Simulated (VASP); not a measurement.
# KSr3 (P1) in VASP: further runs

Runs on KSr3. Level: r2SCAN. Tasks: single point.

Program: VASP 6.6.1. These are calculated values, not measurements. Logs are shortened: lines on timing, memory, paths and dates and some standing lists are left out, and cuts for length are marked.

### Step 1. The cell of the first run

The typed cell holds 4 atoms: a = 6.152 Å, b = 6.152 Å, c = 6.152 Å, α = 90.00°, β = 90.00°, γ = 90.00°.

### Step 2. Single point, r2SCAN

POSCAR reads:

```
KSr3
1.0
    6.1522970000      0.0000000000      0.0000000000
    0.0000000000      6.1522970000      0.0000000000
    0.0000000000      0.0000000000      6.1522970000
K Sr
1 3
Direct
   -0.0065288062      0.0000142632      0.0037213799
    0.4946164232      0.0146673067      0.5013903174
   -0.0103583588      0.5011473684      0.5059341563
    0.4831896178      0.5134862051      0.0073291418
```

INCAR.step1 reads:

```
PREC     = Accurate       # precision mode
ENCUT    = 520            # plane-wave cutoff, eV
ISMEAR   = -1             # smearing method
SIGMA    = 0.05           # smearing width, eV
LREAL    = F              # projectors in reciprocal space
LASPH    = T              # aspherical terms in the spheres
NELM     = 80             # most SCF steps
NBANDS   = 28             # bands
GGA      = PE             # functional
ALGO     = Normal         # electronic algorithm
EDIFF    = 1E-4           # SCF threshold, eV
LWAVE    = T              # write WAVECAR
LCHARG   = F              # write CHGCAR
```

INCAR.step2 reads:

```
PREC     = Accurate       # precision mode
ENCUT    = 520            # plane-wave cutoff, eV
EDIFF    = 1E-6           # SCF threshold, eV
ISMEAR   = -1             # smearing method
SIGMA    = 0.05           # smearing width, eV
LREAL    = F              # projectors in reciprocal space
LASPH    = T              # aspherical terms in the spheres
NELM     = 80             # most SCF steps
ALGO     = Normal         # electronic algorithm
ISIF     = 2              # what is computed and relaxed
LWAVE    = F              # write WAVECAR
LCHARG   = F              # write CHGCAR
METAGGA  = R2SCAN         # meta-GGA
LMIXTAU  = T            
NBANDS   = 28             # bands
ISTART   = 1
```

KPOINTS reads:

```
regular mesh
0
Gamma
  2 2 2
```

Potentials or basis: VASP PAW PBE potentials, release 64 (K_sv, Sr_sv).

The run is started by

```bash
cat potpaw_PBE.64/K_sv/POTCAR potpaw_PBE.64/Sr_sv/POTCAR > POTCAR
cp INCAR.step1 INCAR
mpirun -np 1 vasp_std > vasp.out
cp INCAR.step2 INCAR
mpirun -np 1 vasp_std > vasp.out
```

OUTCAR:

```text
PREC = Accurate
   ENCUT = 520
   EDIFF = 1E-6
   ISMEAR = -1
   LREAL = F
   LASPH = T
   NELM = 80
   ISIF = 2
   METAGGA = R2SCAN
   ISTART = 1

 ion  position               nearest neighbor table
   1  0.993  0.000  0.004-   4 4.25   3 4.34   2 4.34   4 4.34   3 4.35   2 4.35   3 4.36   2 4.36
                             3 4.36   4 4.37   2 4.37   4 4.45
   2  0.495  0.015  0.501-   3 4.27   3 4.31   4 4.32   4 4.33   1 4.34   1 4.35   1 4.36   1 4.37
                             4 4.37   4 4.38   3 4.39   3 4.43
   3  0.990  0.501  0.506-   2 4.27   2 4.31   4 4.32   4 4.33   1 4.34   1 4.35   1 4.36   1 4.36
                             4 4.37   4 4.39   2 4.39   2 4.43
   4  0.483  0.513  0.007-   1 4.25   3 4.32   2 4.32   3 4.33   2 4.33   1 4.34   1 4.37   2 4.37
                             3 4.37   2 4.38   3 4.39   1 4.45

  LATTYP: Found a simple cubic cell.
 ALAT       =     6.1522970000

  Lattice vectors:

 A1 = (   6.1522970000,   0.0000000000,   0.0000000000)
 A2 = (   0.0000000000,   6.1522970000,   0.0000000000)
 A3 = (   0.0000000000,   0.0000000000,   6.1522970000)

Analysis of symmetry for initial positions (statically):
=====================================================================
 Subroutine PRICEL returns:
 Original cell was already a primitive cell.

 Routine SETGRP: Setting up the symmetry group for a
 simple cubic supercell.

 Subroutine GETGRP returns: Found  1 space group operations
 (whereof  1 operations were pure point group operations)
 out of a pool of 48 trial point group operations.

The static configuration has the point symmetry C_1 .

Analysis of symmetry for dynamics (positions and initial velocities):
=====================================================================
 Subroutine PRICEL returns:
 Original cell was already a primitive cell.

 Routine SETGRP: Setting up the symmetry group for a
 simple cubic supercell.

 Subroutine GETGRP returns: Found  1 space group operations
 (whereof  1 operations were pure point group operations)
 out of a pool of 48 trial point group operations.

The dynamic configuration has the point symmetry C_1 .

 Subroutine INISYM returns: Found  1 space group operations
 (whereof  1 operations are pure point group operations),
 and found     1 'primitive' translations

----------------------------------------------------------------------------------------

                                     Primitive cell

  volume of cell :     232.8691

  direct lattice vectors                    reciprocal lattice vectors
     6.152297000  0.000000000  0.000000000     0.162540918  0.000000000  0.000000000
     0.000000000  6.152297000  0.000000000     0.000000000  0.162540918  0.000000000
     0.000000000  0.000000000  6.152297000     0.000000000  0.000000000  0.162540918

  length of vectors
     6.152297000  6.152297000  6.152297000     0.162540918  0.162540918  0.162540918

  position of ions in fractional coordinates (direct lattice)
     0.993471194  0.000014263  0.003721380
     0.494616423  0.014667307  0.501390317
     0.989641641  0.501147368  0.505934156
     0.483189618  0.513486205  0.007329142

  ion indices of the primitive-cell ions
   primitive index   ion index
                 1           1
                 2           2
                 3           3
                 4           4

----------------------------------------------------------------------------------------

 KPOINTS: regular mesh

Automatic generation of k-mesh.
 Grid dimensions read from file:
 generate k-points for:    2    2    2

 Generating k-lattice:

  Cartesian coordinates                     Fractional coordinates (reciprocal lattice)
     0.081270459  0.000000000  0.000000000     0.500000000  0.000000000  0.000000000
     0.000000000  0.081270459  0.000000000     0.000000000  0.500000000  0.000000000
     0.000000000  0.000000000  0.081270459     0.000000000  0.000000000  0.500000000

  Length of vectors
     0.081270459  0.081270459  0.081270459

  Shift w.r.t. Gamma in fractional coordinates (k-lattice)
     0.000000000  0.000000000  0.000000000

 Subroutine IBZKPT returns following result:
 ===========================================

 Found      8 irreducible k-points:

 Following reciprocal coordinates:
            Coordinates               Weight
  0.000000  0.000000  0.000000      1.000000
  0.500000  0.000000  0.000000      1.000000
  0.000000  0.500000  0.000000      1.000000
  0.000000  0.000000  0.500000      1.000000
  0.500000  0.500000  0.000000      1.000000
  0.000000  0.500000  0.500000      1.000000
  0.500000  0.000000  0.500000      1.000000
  0.500000  0.500000  0.500000      1.000000
   k-points           NKPTS =      8   k-points in BZ     NKDIM =      8   number of bands    NBANDS=     28
   number of dos      NEDOS =    301   number of ions     NIONS =      4
   total plane-waves  NPLWV = 110592
   dimension x,y,z NGX =    48 NGY =   48 NGZ =   48
   dimension x,y,z NGXF=    96 NGYF=   96 NGZF=   96
   ions per type =               1   3
   NGX,Y,Z   is equivalent  to a cutoff of  12.97, 12.97, 12.97 a.u.
   NGXF,Y,Z  is equivalent  to a cutoff of  25.94, 25.94, 25.94 a.u.
 SYSTEM =  unknown system
   PREC   = accura    normal or accurate (medium, high low for compatibility)
   ISTART =      1    job   : 0-new  1-cont  2-samecut
   ICHARG =      0    charge: 1-file 2-atom 10-const
   ISPIN  =      1    spin polarized calculation?
   LNONCOLLINEAR =      F non collinear calculations
   LSORBIT =      F    spin-orbit coupling
   LASPH  =      T    aspherical Exc in radial PAW
   ENCUT  =  520.0 eV  38.22 Ry    6.18 a.u.  11.44 11.44 11.44*2*pi/ulx,y,z
   NELM   =     80;   NELMIN=  2; NELMDL=  0     # of ELM steps
   EDIFF  = 0.1E-05   stopping-criterion for ELM
   LREAL  =      F    real-space projection
   EDIFFG = 0.1E-04   stopping-criterion for IOM
   NSW    =      0    number of steps for IOM
   IBRION =     -1    ionic relax: 0-MD 1-quasi-New 2-CG
   NFREE  =      0    steps in history (QN), initial steepest desc. (CG)
   ISIF   =      2    stress and relaxation
   ISYM   =      2    0-nonsym 1-usesym 2-fastsym
   POTIM  = 0.5000    time-step for ionic-motion
   TEBEG  =    0.0;   TEEND  =   0.0 temperature during run
   PSTRESS=    0.0 pullay stress
   NELECT =      39.0000    total number of electrons
   NUPDOWN=      -1.0000    fix difference up-down
   EMIN   =  10.00;   EMAX   =-10.00  energy-range for DOS
   EFERMI =   0.00;   METHOD = LEGACY
   ISMEAR =    -1;   SIGMA  =   0.05  broadening in eV -4-tet -1-fermi 0-gaus
   EFERMI_NEDOS =   21; number of points for ismear=-14 and -15
   IALGO  =     38    algorithm
   IMIX   =      4    mixing-type and parameters
     AMIX     =   0.40;   BMIX     =  1.00
     AMIX_MAG =   1.60;   BMIX_MAG =  1.00
  volume/ion in A,a.u.               =      58.22       392.87
  Fermi-wavevector in a.u.,A,eV,Ry     =   0.902386  1.705263 11.079234  0.814301
  Thomas-Fermi vector in A             =   2.025583
   LORBIT       =      0    0 simple, 1 ext, 2 COOP (PROOUT), +10 PAW based schemes
   METAGGA = R2SCAN    functional components
   LHFCALC =     F    Hartree Fock is set to
   AEXX    =    0.0000 exact exchange contribution
   IVDW    =     0    specifies the selected vdW correction
   LEPSILON=     F    determine dielectric tensor
   LRPA    =     F    only Hartree local field effects (RPA)
 non-spin polarized calculation
  energy-cutoff  :      520.00
  volume of cell :      232.87
 maximum number of plane-waves:      6302
 NGX is ok and might be reduce to    48
   NGX = 23   NGY = 23   NGZ = 23

 number of electron      39.0000000 magnetization

 Free energy of the ion-electron system (eV)
  ---------------------------------------------------
  ext. energy  EPLUGINS =         0.00000000
  ---------------------------------------------------
  free energy    TOTEN  =       -51.28375654 eV

  energy without entropy =      -51.24892865  energy(sigma->0) =      -51.26634259

 E-fermi :   1.2358     XC(G=0):  -7.3741

 val. band max:        1.0066703873   @ k =   0.5000   0.5000   0.5000
 cond. band min:       1.3008898750   @ k =   0.5000   0.5000   0.5000
 fundamental gap:      0.2942194877
 Fermi energy:         1.2358285685

 k-point     1 :       0.0000    0.0000    0.0000
  band No.  band energies     occupation
      1     -37.1892      2.00000
      2     -37.1780      2.00000
      3     -37.1771      2.00000
      4     -31.5937      2.00000
      5     -18.5829      2.00000
      6     -18.5817      2.00000
[... 20 lines left out ...]
     27       4.1636      0.00000
     28       4.1686      0.00000

 k-point     2 :       0.5000    0.0000    0.0000
  band No.  band energies     occupation
      1     -37.1855      2.00000
      2     -37.1811      2.00000
      3     -37.1776      2.00000
      4     -31.5937      2.00000
      5     -18.5616      2.00000
      6     -18.5603      2.00000
[... 20 lines left out ...]
     27       3.4487      0.00000
     28       3.5746      0.00000

 k-point     3 :       0.0000    0.5000    0.0000
  band No.  band energies     occupation
      1     -37.1856      2.00000
      2     -37.1810      2.00000
      3     -37.1776      2.00000
      4     -31.5937      2.00000
      5     -18.5619      2.00000
      6     -18.5606      2.00000
[... 20 lines left out ...]
     27       3.4313      0.00000
     28       3.5928      0.00000

 k-point     4 :       0.0000    0.0000    0.5000
  band No.  band energies     occupation
      1     -37.1849      2.00000
      2     -37.1822      2.00000
      3     -37.1771      2.00000
      4     -31.5937      2.00000
      5     -18.5615      2.00000
      6     -18.5601      2.00000
[... 20 lines left out ...]
     27       3.4438      0.00000
     28       3.6389      0.00000

 k-point     5 :       0.5000    0.5000    0.0000
  band No.  band energies     occupation
      1     -37.1823      2.00000
      2     -37.1810      2.00000
      3     -37.1808      2.00000
      4     -31.5937      2.00000
      5     -18.5861      2.00000
      6     -18.5467      2.00000
[... 20 lines left out ...]
     27       3.0046      0.00000
     28       3.3923      0.00000

 k-point     6 :       0.0000    0.5000    0.5000
  band No.  band energies     occupation
      1     -37.1822      2.00000
      2     -37.1817      2.00000
      3     -37.1802      2.00000
      4     -31.5937      2.00000
      5     -18.5862      2.00000
      6     -18.5469      2.00000
[... 20 lines left out ...]
     27       3.0047      0.00000
     28       3.3896      0.00000

 k-point     7 :       0.5000    0.0000    0.5000
  band No.  band energies     occupation
      1     -37.1823      2.00000
      2     -37.1812      2.00000
      3     -37.1807      2.00000
      4     -31.5937      2.00000
      5     -18.5862      2.00000
      6     -18.5471      2.00000
[... 20 lines left out ...]
     27       3.0030      0.00000
     28       3.3895      0.00000

 k-point     8 :       0.5000    0.5000    0.5000
  band No.  band energies     occupation
      1     -37.1822      2.00000
      2     -37.1810      2.00000
      3     -37.1809      2.00000
      4     -31.5937      2.00000
      5     -18.5936      2.00000
      6     -18.5870      2.00000
[... 20 lines left out ...]
     27       3.4759      0.00000
     28       3.9290      0.00000

------------------------ aborting loop because EDIFF is reached ----------------------------------------

  FORCE on cell =-STRESS in cart. coord.  units (eV):
  Direction    XX          YY          ZZ          XY          YZ          ZX
  --------------------------------------------------------------------------------------
  -------------------------------------------------------------------------------------
  Total        0.1102815      0.0995781      0.0815499      0.0037943      0.0000030      0.0033196
  in kB        0.7587547      0.6851134      0.5610766      0.0261054      0.0000208      0.0228396
  external PRESSURE =       0.6683149 kB  Pullay stress =       0.0000000 kB

 VOLUME and BASIS-vectors are now :
 -----------------------------------------------------------------------------
  energy-cutoff  :      520.00
  volume of cell :      232.87
      direct lattice vectors                 reciprocal lattice vectors
     6.152297000  0.000000000  0.000000000     0.162540918  0.000000000  0.000000000
     0.000000000  6.152297000  0.000000000     0.000000000  0.162540918  0.000000000
     0.000000000  0.000000000  6.152297000     0.000000000  0.000000000  0.162540918

 POSITION                                       TOTAL-FORCE (eV/Angst)
 -----------------------------------------------------------------------------------
      6.11213      0.00009      0.02290        -0.036406      0.055687     -0.001526
      3.04303      0.09024      3.08470        -0.039886     -0.081678      0.046399
      6.08857      3.08321      3.11266        -0.009381      0.080691     -0.003256
      2.97273      3.15912      0.04509         0.085673     -0.054700     -0.041617
 -----------------------------------------------------------------------------------
    total drift:                               -0.000106      0.000056     -0.000101

  FREE ENERGIE OF THE ION-ELECTRON SYSTEM (eV)
  ---------------------------------------------------
  free  energy   TOTEN  =       -51.2837565399 eV

  energy  without entropy=      -51.2489286463  energy(sigma->0) =      -51.26634259
```

It took 2 min on 1 thread of Intel Xeon Platinum 8488C (Sapphire Rapids), shared host; peak memory 0.36 GiB.

What came out:

```
Free energy            : -51.2838 eV
Pressure               : 0.1 GPa
Largest force          : 0.110 eV/Å
Band gap on the k mesh : zero (an odd number of electrons rules out a gap without spin polarisation)
```

Forces in eV/Å, atoms in the order of the input:
```
K   -0.036  0.056 -0.002
Sr  -0.040 -0.082  0.046
Sr  -0.009  0.081 -0.003
Sr   0.086 -0.055 -0.042
```

Levels at points of the mesh, in eV from the Fermi level:
| k point | band 18 | band 19 | band 20 | band 21 | band 22 | band 23 |
| --- | --- | --- | --- | --- | --- | --- |
| (0.00, 0.00, 0.00) | -0.46 | -0.30 | -0.30 | 0.71 | 0.71 | 0.71 |
| (0.50, 0.00, 0.00) | -2.17 | 0.10 | 0.49 | 0.75 | 0.75 | 0.89 |
| (0.00, 0.50, 0.00) | -2.17 | 0.10 | 0.49 | 0.75 | 0.75 | 0.89 |
| (0.00, 0.00, 0.50) | -2.17 | 0.10 | 0.49 | 0.75 | 0.75 | 0.89 |
| (0.50, 0.50, 0.00) | -1.39 | -1.39 | -0.90 | 0.79 | 1.10 | 1.27 |
| (0.00, 0.50, 0.50) | -1.39 | -1.38 | -0.90 | 0.79 | 1.10 | 1.28 |
| (0.50, 0.00, 0.50) | -1.39 | -1.39 | -0.90 | 0.79 | 1.10 | 1.27 |
| (0.50, 0.50, 0.50) | -0.96 | -0.96 | -0.46 | -0.23 | 0.07 | 0.07 |

Caveat: the k points lie up to 0.51 Å⁻¹ apart, too coarse for converged energies and pressures of a metal; the PAW data sets were made with another functional, which shifts forces and pressure a little.

### Step 3. Single point, r2SCAN

POSCAR reads:

```
KSr3
1.0
    6.1522970000      0.0000000000      0.0000000000
    0.0000000000      6.1522970000      0.0000000000
    0.0000000000      0.0000000000      6.1522970000
K Sr
1 3
Direct
   -0.0072169441      0.0006882286      0.0035309338
    0.4942567893      0.0131777987      0.5023152054
   -0.0107840415      0.5025390798      0.5061346380
    0.4846630590      0.5129102089      0.0063943208
```

INCAR.step1 reads:

```
ALGO = Normal
EDIFF = 1E-4
ENCUT = 520
GGA = PE
ISMEAR = -1
LASPH = T
LCHARG = F
LREAL = F
LWAVE = T
NBANDS = 28
NELM = 60
PREC = Accurate
SIGMA = 0.05
```

INCAR.step2 reads:

```
ALGO = Normal
EDIFF = 1E-6
ENCUT = 520
ISIF = 2
ISMEAR = -1
ISTART = 1
LASPH = T
LCHARG = F
LMIXTAU = T
LREAL = F
LWAVE = F
METAGGA = R2SCAN
NBANDS = 28
NELM = 60
PREC = Accurate
SIGMA = 0.05
```

KPOINTS reads:

```
k-points
0
Gamma
  2 2 2
```

Potentials or basis: VASP PAW PBE potentials, release 64 (K_sv, Sr_sv).

The run is started by

```bash
cat potpaw_PBE.64/K_sv/POTCAR potpaw_PBE.64/Sr_sv/POTCAR > POTCAR
cp INCAR.step1 INCAR
mpirun -np 1 vasp_std > vasp.out
cp INCAR.step2 INCAR
mpirun -np 1 vasp_std > vasp.out
```

Run time: 2.2 min. Hardware: 1 thread of Intel Xeon Platinum 8488C (Sapphire Rapids), shared host; peak memory 0.36 GiB.

Results (log left out):

- Free energy: -51.2867 eV
- Pressure: 0.1 GPa
- Largest force: 0.088 eV/Å
- Band gap on the k mesh: zero (an odd number of electrons rules out a gap without spin polarisation)

Forces on the atoms (eV/Å):
```
K   -0.026  0.054  0.005
Sr  -0.041 -0.060  0.031
Sr   0.002  0.060 -0.011
Sr   0.065 -0.054 -0.024
```

Levels at points of the mesh, in eV from the Fermi level:
| k point | band 17 | band 18 | band 19 | band 20 | band 21 | band 22 | band 23 | band 24 |
| --- | --- | --- | --- | --- | --- | --- | --- | --- |
| (0.00, 0.00, 0.00) | -3.61 | -0.46 | -0.30 | -0.30 | 0.71 | 0.71 | 0.71 | 1.04 |
| (0.50, 0.00, 0.00) | -2.53 | -2.17 | 0.10 | 0.49 | 0.75 | 0.75 | 0.89 | 0.89 |
| (0.00, 0.50, 0.00) | -2.53 | -2.17 | 0.10 | 0.49 | 0.75 | 0.75 | 0.89 | 0.89 |
| (0.00, 0.00, 0.50) | -2.53 | -2.17 | 0.10 | 0.49 | 0.75 | 0.75 | 0.89 | 0.89 |
| (0.50, 0.50, 0.00) | -1.44 | -1.39 | -1.39 | -0.90 | 0.79 | 1.10 | 1.28 | 1.28 |
| (0.00, 0.50, 0.50) | -1.45 | -1.39 | -1.38 | -0.90 | 0.79 | 1.10 | 1.28 | 1.29 |
| (0.50, 0.00, 0.50) | -1.44 | -1.39 | -1.39 | -0.90 | 0.79 | 1.10 | 1.27 | 1.28 |
| (0.50, 0.50, 0.50) | -0.96 | -0.96 | -0.96 | -0.46 | -0.23 | 0.07 | 0.07 | 0.07 |

Caveat: the k points lie up to 0.51 Å⁻¹ apart, too coarse for converged energies and pressures of a metal; the PAW data sets were made with another functional, which shifts forces and pressure a little.

[end of part 1 of 2]

The gap in the log of VASP goes by the Fermi energy; the results here count the filled bands.